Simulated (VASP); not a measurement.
# TiMo30 (a cell with a defect): single point with PBE

The system is TiMo30 (a cell with a defect).

```xyz
31
Lattice="0.0000 6.3226 6.3226 6.3226 0.0000 6.3226 6.3226 6.3226 0.0000" Properties=species:S:1:pos:R:3 pbc="T T T"
Mo   -0.0039   -0.0039   -0.0062
Mo    1.5745    1.5739    1.5718
Mo    3.1543    3.1542    3.1520
Mo    3.1630    3.1624   -0.0048
Mo    4.7476    4.7481    1.5775
Mo    6.3335    6.3332    3.1587
Mo    7.8761    7.8766    4.7654
Mo    3.1629   -0.0025    3.1602
Mo    4.7477    1.5799    4.7456
Mo    6.3337    3.1611    6.3307
Mo    7.8762    4.7677    7.8741
Mo    6.3245    3.1612    3.1588
Mo    7.8820    4.7601    4.7578
Mo    9.4685    6.3248    6.3223
Mo   11.0755    7.8916    7.8890
Mo   -0.0024    3.1626    3.1602
Mo    1.5802    4.7480    4.7457
Mo    3.1610    6.3331    6.3308
Mo    4.7677    7.8764    7.8741
Mo    3.1616    6.3246    3.1587
Mo    4.7597    7.8814    4.7577
Mo    6.3250    9.4686    6.3222
Mo    7.8910   11.0751    7.8891
Mo    3.1618    3.1613    6.3222
Mo    4.7598    4.7602    7.8794
Mo    6.3250    6.3247    9.4662
Mo    7.8911    7.8915   11.0728
Mo    7.8909    7.8906    7.8882
Mo    9.4871    9.4871    9.4848
Mo   11.0789   11.0785   11.0763
Ti    4.7905    4.7899    4.7876
```

```json
{
  "Program": "VASP 6.6.1",
  "Task": "single point",
  "Functional": "PBE",
  "Potentials or basis": "VASP PAW PBE potentials, release 64 (Mo_sv, Ti_sv)",
  "Cutoff": "400 eV",
  "k mesh": "1 × 1 × 1",
  "Occupations": "methfessel-paxton, width 0.1 eV",
  "Spin": "no spin polarisation"
}
```

The pressure is -13.0 GPa. The largest force is 0.013 eV/Å and the band gap on the k mesh is zero (filled and empty bands touch).

Forces in eV/Å, atoms in the order of the input:
```
Mo  -0.002 -0.001 -0.002
Mo   0.001  0.005  0.001
Mo   0.001  0.003  0.001
Mo  -0.003  0.000  0.003
Mo   0.002 -0.001  0.006
Mo  -0.006 -0.005  0.001
Mo  -0.004 -0.008  0.005
Mo  -0.003  0.002  0.000
Mo   0.003  0.005  0.000
Mo  -0.007  0.001 -0.004
Mo  -0.004  0.005 -0.007
Mo  -0.006  0.004  0.004
Mo  -0.008  0.007  0.006
Mo   0.001  0.000  0.001
Mo   0.000  0.001  0.002
Mo   0.001 -0.002 -0.001
Mo   0.005  0.001 -0.001
Mo   0.001 -0.006 -0.006
Mo   0.007 -0.005 -0.006
Mo   0.002 -0.006  0.005
Mo   0.009 -0.005  0.006
Mo  -0.001  0.000  0.002
Mo   0.005  0.000  0.002
Mo   0.000  0.004 -0.004
Mo   0.009  0.006 -0.007
Mo  -0.001  0.001  0.001
Mo   0.004  0.001 -0.001
Mo  -0.005 -0.006 -0.005
Mo  -0.001 -0.001  0.000
Mo  -0.003 -0.002 -0.004
Ti   0.002  0.002  0.002
```

Stress tensor (GPa, compression positive):
```
-12.98  -0.13  -0.13
 -0.13 -12.98  -0.13
 -0.13  -0.13 -12.98
```

Levels at points of the mesh, in eV from the Fermi level:
| k point | band 213 | band 214 | band 215 | band 216 | band 217 | band 218 | band 219 | band 220 | band 221 | band 222 |
| --- | --- | --- | --- | --- | --- | --- | --- | --- | --- | --- |
| (0.00, 0.00, 0.00) | -0.22 | -0.22 | -0.02 | -0.02 | -0.02 | 0.60 | 0.60 | 0.68 | 1.28 | 1.28 |

It took 10 min on 1 thread of Intel Xeon 8259CL, with other jobs on the host, peak memory 0.48 GiB.

Caveat: the k points lie up to 0.86 Å⁻¹ apart, too coarse for converged energies, forces and pressures.
